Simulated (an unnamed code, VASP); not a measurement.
# ZrS2 (ZrS2 monolayer (from P-3m1)): VASP beside the unnamed code, part 2 of 2

One calculation is typed for both programs; each brings its own data sets. How far apart do they land? Of the first pair: The structure shown is the start of the unnamed-code relaxation below; VASP solves that cell, so the two are compared at the walk's first step.

VASP 6.6.1 and the unnamed code.

So far: The structure; the unnamed code: relaxation, PBEsol; VASP: single point, PBEsol, start cell, pair 1.

**3. VASP: single point, PBEsol, start cell, pair 1 (continued)**

Level of this step: PBEsol; plane waves and PAW (Zr_sv, S) (VASP).

Numbers of over 12 decimals in the logs are rounded to 6 here.

From OUTCAR (step 3):

```text
ion  position               nearest neighbor table
   1  0.000  0.000  0.455-   3 2.57   2 2.57   3 2.57   3 2.57   2 2.57   2 2.57
   2  0.333  0.667  0.406-   1 2.57   1 2.57   1 2.57
   3  0.667  0.333  0.503-   1 2.57   1 2.57   1 2.57

  LATTYP: Found a hexagonal cell.
 ALAT       =     3.6913830000
 C/A-ratio  =     8.0048404622

 Subroutine GETGRP returns: Found 12 space group operations
 (whereof  6 operations were pure point group operations)

The static configuration has the point symmetry C_3v.
 The point group associated with its full space group is D_3d.

 Found     14 irreducible k-points:

   k-points           NKPTS =     14   k-points in BZ     NKDIM =     14   number of bands    NBANDS=     18

   dimension x,y,z NGX =    24 NGY =   24 NGZ =  196
   dimension x,y,z NGXF=    48 NGYF=   48 NGZF=  392

   ENCUT  =  400.0 eV  29.40 Ry    5.42 a.u.   6.02  6.02 48.19*2*pi/ulx,y,z

   NELECT =      24.0000    total number of electrons

 k-points in reciprocal lattice and weights: Automatic mesh
   0.00000000  0.00000000  0.00000000       0.010
   0.10000000 -0.00000000  0.00000000       0.060
   0.20000000 -0.00000000  0.00000000       0.060
   0.30000000 -0.00000000  0.00000000       0.060
   0.40000000 -0.00000000  0.00000000       0.060
   0.50000000 -0.00000000  0.00000000       0.030
   0.10000000  0.10000000  0.00000000       0.060
   0.20000000  0.10000000  0.00000000       0.120
   0.30000000  0.10000000  0.00000000       0.120
[...]
0.40000000  0.20000000  0.00000000       0.060
   0.30000000  0.30000000  0.00000000       0.060

 dipolmoment           0.000000      0.000000      0.000007 electrons x Angstroem

 average (electrostatic) potential at core
       1 -87.8741       2 -94.6117       3 -94.6116

 E-fermi :  -3.7529

 k-point     1 :       0.0000    0.0000    0.0000
  band No.  band energies     occupation
    ...
      8      -6.9827      2.00000
      9      -6.9827      2.00000
     10      -5.1093      2.00000
     11      -4.3384      2.00000
     12      -4.3384      2.00000
     13      -2.6982      0.00000
     14      -2.6982      0.00000
     15      -1.7127      0.00000
     16       0.9475      0.00000
     17       0.9475      0.00000
    ...

 k-point     2 :       0.1000   -0.0000    0.0000
  band No.  band energies     occupation
    ...
      8      -7.1708      2.00000
      9      -6.9203      2.00000
     10      -4.9877      2.00000
     11      -4.8795      2.00000
     12      -4.6149      2.00000
     13      -2.6151      0.00000
     14      -2.3585      0.00000
     15      -1.5666      0.00000
     16       0.4485      0.00000
     17       0.8766      0.00000
    ...

 k-point     3 :       0.2000   -0.0000    0.0000
  band No.  band energies     occupation
    ...
      8      -7.4069      2.00000
      9      -6.7798      2.00000
     10      -6.0895      2.00000
     11      -5.0426      2.00000
     12      -4.6731      2.00000
     13      -2.7287      0.00000
     14      -1.7769      0.00000
     15      -1.2506      0.00000
     16       0.1163      0.00000
     17       0.8135      0.00000
    ...

  Total       -1.3574169     -1.3574165     -0.5286384     -0.0000002     -0.0000000      0.0000000
  in kB       -6.2369642     -6.2369624     -2.4289509     -0.0000010     -0.0000000      0.0000000
  external PRESSURE =      -4.9676258 kB  Pullay stress =       0.0000000 kB

  energy-cutoff  :      400.00
  volume of cell :      348.70
      direct lattice vectors                 reciprocal lattice vectors
     3.691383000  0.000000000  0.000000000     0.270901177  0.156404847  0.000000000
    -1.845691000  3.196831000  0.000000000     0.000000000  0.312809779  0.000000000
     0.000000000  0.000000000 29.548932000     0.000000000  0.000000000  0.033842171

 POSITION                                       TOTAL-FORCE (eV/Angst)
 -----------------------------------------------------------------------------------
      0.00000      0.00000     13.43723        -0.000000      0.000000      0.000000
      0.00000      2.13122     12.00000         0.000000      0.000000      0.169154
      1.84569      1.06561     14.87446         0.000000      0.000000     -0.169154
 -----------------------------------------------------------------------------------
    total drift:                                0.000516     -0.000000      0.000953

  FREE ENERGIE OF THE ION-ELECTRON SYSTEM (eV)
  ---------------------------------------------------
  free  energy   TOTEN  =       -22.4996499604 eV

  energy  without entropy=      -22.4996499604  energy(sigma->0) =      -22.49964996

 vacuum level on the upper side and lower side of the slab         2.130         2.130

 total charge
# of ion       s       p       d       tot
------------------------------------------
    1        2.174   6.019   1.437   9.629
    2        1.338   2.391   0.000   3.729
    3        1.338   2.391   0.000   3.729
--------------------------------------------------
tot          4.849  10.800   1.437  17.086

[... 3 further parts left out ...]
```

**4. Comparison**

Known differences besides the potentials themselves: the unnamed code cuts the interaction across the vacuum, VASP repeats the sheet with a dipole correction (LDIPOL); the cutoff is 420 eV in the unnamed code and 400 eV in VASP; the unnamed code makes its cores anew for this functional, VASP keeps those of its PBE data sets. Total energies have different zeros and are not compared.

Forces (eV/Å; atoms numbered as in POSCAR):

| atom | unnamed code x, y, z | VASP x, y, z |
| --- | --- | --- |
| Zr1 | 0.000, 0.000, 0.000 | 0.000, 0.000, 0.000 |
| S2 | 0.000, 0.000, 0.190 | 0.000, 0.000, 0.169 |
| S3 | 0.000, 0.000, -0.190 | 0.000, 0.000, -0.169 |

The forces differ by 9.7 meV/Å r.m.s., which is 12.1 % of the r.m.s. force of 0.080 eV/Å (both taken over all components). Where the cell holds vacuum, a pressure given here is an average over it and none of the material.

**5. The unnamed code: relaxation, PBEsol**

This run makes the geometry at which the two programs are then compared.

The structure compared here is the end of the unnamed-code relaxation.

This is the run of step 2 again, met here at its other cell.

**6. VASP: single point, PBEsol, relaxed cell, pair 2**

The same cell, functional, mesh and smearing now go to VASP, with its own data sets.

INCAR reads:

```
SYSTEM = ZrS2
PREC = Accurate
ENCUT = 400
EDIFF = 1E-06
NELM = 120
ISMEAR = -1
SIGMA = 0.02
LREAL = .FALSE.
ALGO = Normal
GGA = PS
NBANDS = 18
LASPH = .TRUE.
LORBIT = 11
LWAVE = .FALSE.
LCHARG = .FALSE.
ISIF = 2
LDIPOL = .TRUE.
IDIPOL = 3
DIPOL = 0.5 0.5 0.455
LVHAR = .TRUE.
GGA_COMPAT = .FALSE.
EFERMI = MIDGAP
NELMDL = -8
```

POSCAR reads:

```
ZrS2
1.0
    3.6326551277     -0.0000002841      0.0000000000
   -1.8163273178      3.1459717658      0.0000000000
    0.0000000000      0.0000000000     29.5489318039
Zr S
1 2
Direct
    0.0000000000      0.0000000000      0.4547451187
    0.3333333333      0.6666666667      0.4057494538
    0.6666666667      0.3333333333      0.5037407835
```

KPOINTS reads:

```
Automatic mesh
0
Gamma
10 10 1
0 0 0
```

The projector-augmented-wave data sets are Zr_sv and S (PBE family, release 64).

Command:

```console
mpirun -np 1 vasp_std
```

What it wrote:

```text
[banner, memory and clock lines left out]
running    1 mpi-ranks, on    1 nodes
[...]
[... a notice as in an earlier step ...]

 LDA part: xc-table for (Slater+PW92), standard interpolation
 POSCAR, INCAR and KPOINTS ok, starting setup
[...]
entering main loop
       N       E                     dE             d eps       ncg     rms          rms(c)
DAV:   1     0.135861180620E+03    0.13586E+03   -0.92578E+03   672   0.787E+02
DAV:   2    -0.713241803632E+01   -0.14299E+03   -0.13974E+03   720   0.194E+02
DAV:   3    -0.242041392548E+02   -0.17072E+02   -0.17041E+02   930   0.609E+01
DAV:   4    -0.244957616722E+02   -0.29162E+00   -0.29116E+00   720   0.836E+00
[...]
DAV:  24    -0.225182830589E+02   -0.22960E-05   -0.47136E-08   510   0.721E-04    0.607E-04
DAV:  25    -0.225182842881E+02   -0.12293E-05   -0.13239E-08   438   0.423E-04    0.324E-04
DAV:  26    -0.225182847860E+02   -0.49785E-06   -0.47014E-09   444   0.266E-04
   1 F= -.22518285E+02 E0= -.22518285E+02  d E =-.322274E-12
```

From OUTCAR (step 6):

```text
  Total        0.0261608      0.0261608      0.0252164      0.0000000     -0.0000000      0.0000000
  in kB        0.1241197      0.1241197      0.1196391      0.0000000     -0.0000000      0.0000000
  external PRESSURE =       0.1226262 kB  Pullay stress =       0.0000000 kB

 POSITION                                       TOTAL-FORCE (eV/Angst)
 -----------------------------------------------------------------------------------
      0.00000      0.00000     13.43723         0.000000     -0.000000      0.000000
      0.00000      2.09731     11.98946         0.000000     -0.000000     -0.023922
      1.81633      1.04866     14.88500        -0.000000      0.000000      0.023922
 -----------------------------------------------------------------------------------
    total drift:                               -0.000000      0.000000     -0.000048

  FREE ENERGIE OF THE ION-ELECTRON SYSTEM (eV)
  ---------------------------------------------------
  free  energy   TOTEN  =       -22.5182847860 eV

  energy  without entropy=      -22.5182847860  energy(sigma->0) =      -22.51828479

[... 1 part as in an earlier step ...]

[... 2 further parts left out ...]
[key lines of the parts left out:]
E-fermi :  -3.6656
```

**7. Comparison**

Compared:

| quantity | unnamed code | VASP | difference |
| --- | --- | --- | --- |
| gap on the k mesh (eV) | 1.038 | 1.035 | +0.003 |

The largest component of a force difference here is 21 meV/Å. A gap on the mesh is an upper bound, since the band edges may lie between its points. Where the cell holds vacuum, a pressure given here is an average over it and none of the material.

**8. Summary of results**

```
r.m.s. force difference (single point, PBEsol, start cell, pair 1)           : 9.7 meV/Å
difference in gap on the k mesh (single point, PBEsol, relaxed cell, pair 2) : 0.0027 eV
r.m.s. force difference (single point, PBEsol, relaxed cell, pair 2)         : 10 meV/Å
```

In words: The r.m.s. force difference is 10 meV/Å (single point, PBEsol, relaxed cell, pair 2), within the 12 meV/Å picked in this series as the mark of a large difference. Such differences can come from data sets, numerical settings and the points named under the comparisons, not from the functional's error against experiment.

[Lines on the potential files, build, host, timing and source positions are cut from VASP's logs without a mark.]

[Logs are printed without paths, hosts, clocks, repeated set-up lines and the standing remarks that a program may print on its own settings, such as how far it seeks lower states.]

[Hosts, paths, dates, database ids (printed as entryN), source tags and the programs' standing remarks are cut or masked in the printed files.]

[VASP runs that did not converge can be left out without a line of their own.]
